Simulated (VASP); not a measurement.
# Ca (Im-3m) in VASP: further runs

Ca is run at these levels: LDA; tasks: single point, relaxation of cell and atoms.

Program: VASP 6.6.1. These are calculated values, not measurements. Logs are shortened: lines on timing, memory, paths and dates and some standing lists are left out, and cuts for length are marked.

## 1. The cell of the first run

The structure is cubic, space group Im-3m (No. 229). Conventional cell: a = 4.214 Å, b = 4.214 Å, c = 4.214 Å, α = 90.00°, β = 90.00°, γ = 90.00°. Within 4.8 Å of Ca (site symmetry m-3m) lie 14 Ca at 3.65 to 4.21 Å.

This isn't the form of Ca at room conditions, which is fcc.

## 2. Single point, LDA

Contents of INCAR:

```
PREC = Accurate
ENCUT = 520
EDIFF = 1E-6
ISMEAR = 0
SIGMA = 0.1
LREAL = False
LASPH = True
NELM = 60
ALGO = Normal
ISIF = 2
LWAVE = False
LCHARG = False
GGA = CA
NBANDS = 11
```

Contents of KPOINTS:

```
regular mesh
0
Gamma
  12 12 12
```

Contents of POSCAR:

```
Ca
1.0
    2.1071724231      2.1071724231      2.1071724231
   -2.1071724231      2.1071724231      2.1071724231
   -2.1071724231     -2.1071724231      2.1071724231
Ca
1
Direct
    0.0000000000      0.0000000000      0.0000000000
```

Potentials or basis: VASP PAW LDA potentials, release 64 (Ca_sv).

Launch:

```console
> cat potpaw_LDA.64/Ca_sv/POTCAR > POTCAR
> mpirun -np 1 vasp_std > vasp.out
```

OUTCAR:

```text
PREC = Accurate
   ENCUT = 520
   EDIFF = 1E-6
   ISMEAR = 0
   LREAL = False
   LASPH = True
   NELM = 60
   ISIF = 2
   GGA = CA

 ion  position               nearest neighbor table
   1  0.000  0.000  0.000-

  LATTYP: Found a body centered cubic cell.
 ALAT       =     4.2143448462

  Lattice vectors:

 A1 = (   2.1071724231,  -2.1071724231,  -2.1071724231)
 A2 = (   2.1071724231,   2.1071724231,   2.1071724231)
 A3 = (  -2.1071724231,  -2.1071724231,   2.1071724231)

Analysis of symmetry for initial positions (statically):
=====================================================================
 Subroutine PRICEL returns:
 Original cell was already a primitive cell.

 Routine SETGRP: Setting up the symmetry group for a
 body centered cubic supercell.

 Subroutine GETGRP returns: Found 48 space group operations
 (whereof 48 operations were pure point group operations)
 out of a pool of 48 trial point group operations.

The static configuration has the point symmetry O_h .

Analysis of symmetry for dynamics (positions and initial velocities):
=====================================================================
 Subroutine PRICEL returns:
 Original cell was already a primitive cell.

 Routine SETGRP: Setting up the symmetry group for a
 body centered cubic supercell.

 Subroutine GETGRP returns: Found 48 space group operations
 (whereof 48 operations were pure point group operations)
 out of a pool of 48 trial point group operations.

The dynamic configuration has the point symmetry O_h .

 Subroutine INISYM returns: Found 48 space group operations
 (whereof 48 operations are pure point group operations),
 and found     1 'primitive' translations

----------------------------------------------------------------------------------------

                                     Primitive cell

  volume of cell :      37.4249

  direct lattice vectors                    reciprocal lattice vectors
     2.107172423  2.107172423  2.107172423     0.237284806  0.000000000  0.237284806
    -2.107172423  2.107172423  2.107172423    -0.237284806  0.237284806  0.000000000
    -2.107172423 -2.107172423  2.107172423     0.000000000 -0.237284806  0.237284806

  length of vectors
     3.649729697  3.649729697  3.649729697     0.335571391  0.335571391  0.335571391

  position of ions in fractional coordinates (direct lattice)
     0.000000000  0.000000000  0.000000000

  ion indices of the primitive-cell ions
   primitive index   ion index
                 1           1

[... 72 lines left out ...]
   LREAL  =      F    real-space projection
   EDIFFG = 0.1E-04   stopping-criterion for IOM
   NSW    =      0    number of steps for IOM
   IBRION =     -1    ionic relax: 0-MD 1-quasi-New 2-CG
   NFREE  =      0    steps in history (QN), initial steepest desc. (CG)
   ISIF   =      2    stress and relaxation
   ISYM   =      2    0-nonsym 1-usesym 2-fastsym
   POTIM  = 0.5000    time-step for ionic-motion
   TEBEG  =    0.0;   TEEND  =   0.0 temperature during run
   PSTRESS=    0.0 pullay stress
   NELECT =      10.0000    total number of electrons
   NUPDOWN=      -1.0000    fix difference up-down
   EMIN   =  10.00;   EMAX   =-10.00  energy-range for DOS
   EFERMI =   0.00;   METHOD = LEGACY
   ISMEAR =     0;   SIGMA  =   0.10  broadening in eV -4-tet -1-fermi 0-gaus
   EFERMI_NEDOS =   21; number of points for ismear=-14 and -15
   IALGO  =     38    algorithm
   IMIX   =      4    mixing-type and parameters
     AMIX     =   0.40;   BMIX     =  1.00
     AMIX_MAG =   1.60;   BMIX_MAG =  1.00
  volume/ion in A,a.u.               =      37.42       252.56
  Fermi-wavevector in a.u.,A,eV,Ry     =   1.054439  1.992601 15.127521  1.111841
  Thomas-Fermi vector in A             =   2.189599
   LORBIT       =      0    0 simple, 1 ext, 2 COOP (PROOUT), +10 PAW based schemes
   GGA     = CA    functional components
   LHFCALC =     F    Hartree Fock is set to
   AEXX    =    0.0000 exact exchange contribution
   IVDW    =     0    specifies the selected vdW correction
   LEPSILON=     F    determine dielectric tensor
   LRPA    =     F    only Hartree local field effects (RPA)
 non-spin polarized calculation
 Gauss-broadening in eV      SIGMA  =   0.10
  energy-cutoff  :      520.00
  volume of cell :       37.42
 maximum number of plane-waves:      1048
   NGX = 13   NGY = 13   NGZ = 13

 number of electron      10.0000000 magnetization

 number of electron       9.9999999 magnetization

 Free energy of the ion-electron system (eV)
  ---------------------------------------------------
  ext. energy  EPLUGINS =         0.00000000
  ---------------------------------------------------
  free energy    TOTEN  =        -2.19702490 eV

  energy without entropy =       -2.18996660  energy(sigma->0) =       -2.19349575

 E-fermi :   2.3404     XC(G=0):  -8.3575

 val. band max:        2.3353664158   @ k =   0.2500  -0.3333   0.1667
 cond. band min:       2.3638695425   @ k =  -0.4167   0.4167   0.2500
 fundamental gap:      0.0285031266
 Fermi energy:         2.3403727167

 k-point     1 :       0.0000    0.0000    0.0000
  band No.  band energies     occupation
      1     -38.9836      2.00000
      2     -20.1692      2.00000
      3     -20.1692      2.00000
      4     -20.1692      2.00000
      5      -1.9464      2.00000
      6       4.6661      0.00000
      7       4.6661      0.00000
      8       4.6661      0.00000
      9       5.8792      0.00000
     10       5.8792      0.00000
     11      13.2284      0.00000
[... 309 lines left out ...]
 k-point    24 :       0.4167    0.0833    0.0833
  band No.  band energies     occupation
      1     -38.9563      2.00000
      2     -20.3762      2.00000
      3     -20.2441      2.00000
      4     -20.1808      2.00000
      5       0.9646      2.00000
      6       2.8003      0.00000
      7       3.7542      0.00000
      8       5.5292      0.00000
      9       6.2088      0.00000
     10       6.7909      0.00000
     11       8.6837      0.00000

 [... further k-points ...]
[... 5 lines left out ...]
  --------------------------------------------------------------------------------------
  -------------------------------------------------------------------------------------
  Total        0.0041576      0.0041576      0.0041576      0.0000000      0.0000000      0.0000000
  in kB        0.1779869      0.1779869      0.1779869      0.0000000      0.0000000      0.0000000
  external PRESSURE =       0.1779869 kB  Pullay stress =       0.0000000 kB

 VOLUME and BASIS-vectors are now :
 -----------------------------------------------------------------------------
  energy-cutoff  :      520.00
  volume of cell :       37.42
      direct lattice vectors                 reciprocal lattice vectors
     2.107172423  2.107172423  2.107172423     0.237284806  0.000000000  0.237284806
    -2.107172423  2.107172423  2.107172423    -0.237284806  0.237284806  0.000000000
    -2.107172423 -2.107172423  2.107172423     0.000000000 -0.237284806  0.237284806

 POSITION                                       TOTAL-FORCE (eV/Angst)
 -----------------------------------------------------------------------------------
      0.00000      0.00000      0.00000         0.000000      0.000000     -0.000000
 -----------------------------------------------------------------------------------
    total drift:                                0.000000     -0.000000      0.000000

  FREE ENERGIE OF THE ION-ELECTRON SYSTEM (eV)
  ---------------------------------------------------
  free  energy   TOTEN  =        -2.1970249040 eV

  energy  without entropy=       -2.1899665973  energy(sigma->0) =       -2.19349575
```

stdout:

```text
POSCAR found type information on POSCAR Ca
 POSCAR found :  1 types and       1 ions
 scaLAPACK will be used
 LDA part: xc-table for (Slater(with rela. corr.)+CA(PZ))
 , standard interpolation
 POSCAR, INCAR and KPOINTS ok, starting setup
 FFT: planning ... GRIDC
 FFT: planning ... GRID_SOFT
 FFT: planning ... GRID
 WAVECAR not read
 entering main loop
```

Run time: 24 s. Hardware: 1 thread of AMD EPYC 7R43 (Zen 3), shared host; peak memory 0.12 GiB.

Results:

```
Free energy            : -2.1970 eV
Pressure               : 0.0 GPa
Band gap on the k mesh : zero (bands 5 and 6 overlap by 0.48 eV)
```

## 3. Relaxation of cell and atoms, LDA

This run uses another cell than the first one, of 44.96 Å³/atom.

Contents of INCAR:

```
SYSTEM = Ca
  PREC = Accurate
  ENCUT = 600
  EDIFF = 1E-7
  ISMEAR = 0
  SIGMA = 0.1
  LREAL = .False.
  LASPH = .True.
  NELM = 80
  ALGO = Fast
  ISIF = 3
  LWAVE = .False.
  LCHARG = .False.
  IBRION = 2
  NSW = 100
  EDIFFG = -0.003
```

Contents of KPOINTS:

```
Automatic mesh
0
Gamma
  12 12 12
  0 0 0
```

Contents of POSCAR:

```
Ca
1.0
    2.2400000000      2.2400000000      2.2400000000
   -2.2400000000      2.2400000000      2.2400000000
   -2.2400000000     -2.2400000000      2.2400000000
Ca
1
Direct
    0.0000000000      0.0000000000      0.0000000000
```

Potentials or basis: VASP PAW LDA potentials, release 64 (Ca_sv).

Launch:

```console
> cat potpaw_LDA.64/Ca_sv/POTCAR > POTCAR
> mpirun -np 1 vasp_std > vasp.out
```

Run time: 5.6 min. Hardware: 1 thread of AMD EPYC 7R43 (Zen 3), shared host; peak memory 0.16 GiB.

It converged, with:

```yaml
Free_energy: -2.1975 eV
Relaxed_volume: 37.50 Å³/atom
Relaxed_cell: a = 3.652 Å, b = 3.652 Å, c = 3.652 Å, α = 70.53°, β = 109.47°, γ = 70.53°
Space_group_after_relaxing_to_0.1_Å: Im-3m (No. 229)
Energy_gained_by_relaxing: 64.9 meV/atom
Ionic_steps: 20
Pressure_after_relaxing: 0.0 GPa
Band_gap_on_the_k_mesh: zero (bands 5 and 6 overlap by 0.48 eV)
```

Step by step:
```csv
step,energy change (eV),largest force (eV/Å),pressure (GPa),volume (Å³)
1,0.0000,0.0000,-2.47,44.96
2,-0.0519,0.0000,-1.27,40.60
3,-0.0647,0.0000,-0.18,37.88
4,-0.0649,0.0000,0.02,37.47
5,-0.0649,0.0000,-0.04,37.61
6,-0.0649,0.0000,-0.06,37.61
7,-0.0649,0.0000,-0.05,37.61
8,-0.0649,0.0000,-0.05,37.61
9,-0.0649,0.0000,-0.05,37.61
10,-0.0649,0.0000,-0.05,37.61
11,-0.0649,0.0000,-0.05,37.61
12,-0.0649,0.0000,-0.05,37.61
13,-0.0649,0.0000,-0.06,37.61
14,-0.0649,0.0000,-0.05,37.60
15,-0.0649,0.0000,-0.05,37.60
16,-0.0649,0.0000,-0.04,37.59
17,-0.0649,0.0000,-0.04,37.57
18,-0.0649,0.0000,-0.02,37.54
19,-0.0649,0.0000,0.01,37.47
20,-0.0649,0.0000,0.01,37.50
```

Final structure:
```xyz
1
Lattice="2.1086 2.1086 2.1086 -2.1086 2.1086 2.1086 -2.1086 -2.1086 2.1086" Properties=species:S:1:pos:R:3 pbc="T T T"
Ca    0.0000    0.0000    0.0000
```

Levels at points of the mesh, in eV from the Fermi level:
```csv
k point,band 3,band 4,band 5,band 6,band 7,band 8
"(0.00, 0.00, 0.00)",-22.51,-22.51,-4.28,2.32,2.32,2.32
"(0.50, 0.00, 0.00)",-22.59,-22.52,-1.03,0.15,1.25,3.44
"(0.50, 0.50, 0.50)",-22.67,-22.67,-0.15,-0.15,4.41,4.41
```

Caveat: the volume moved by over 15 % at a fixed basis, so the end points are rough. LDA usually gives volumes a few per cent too small.
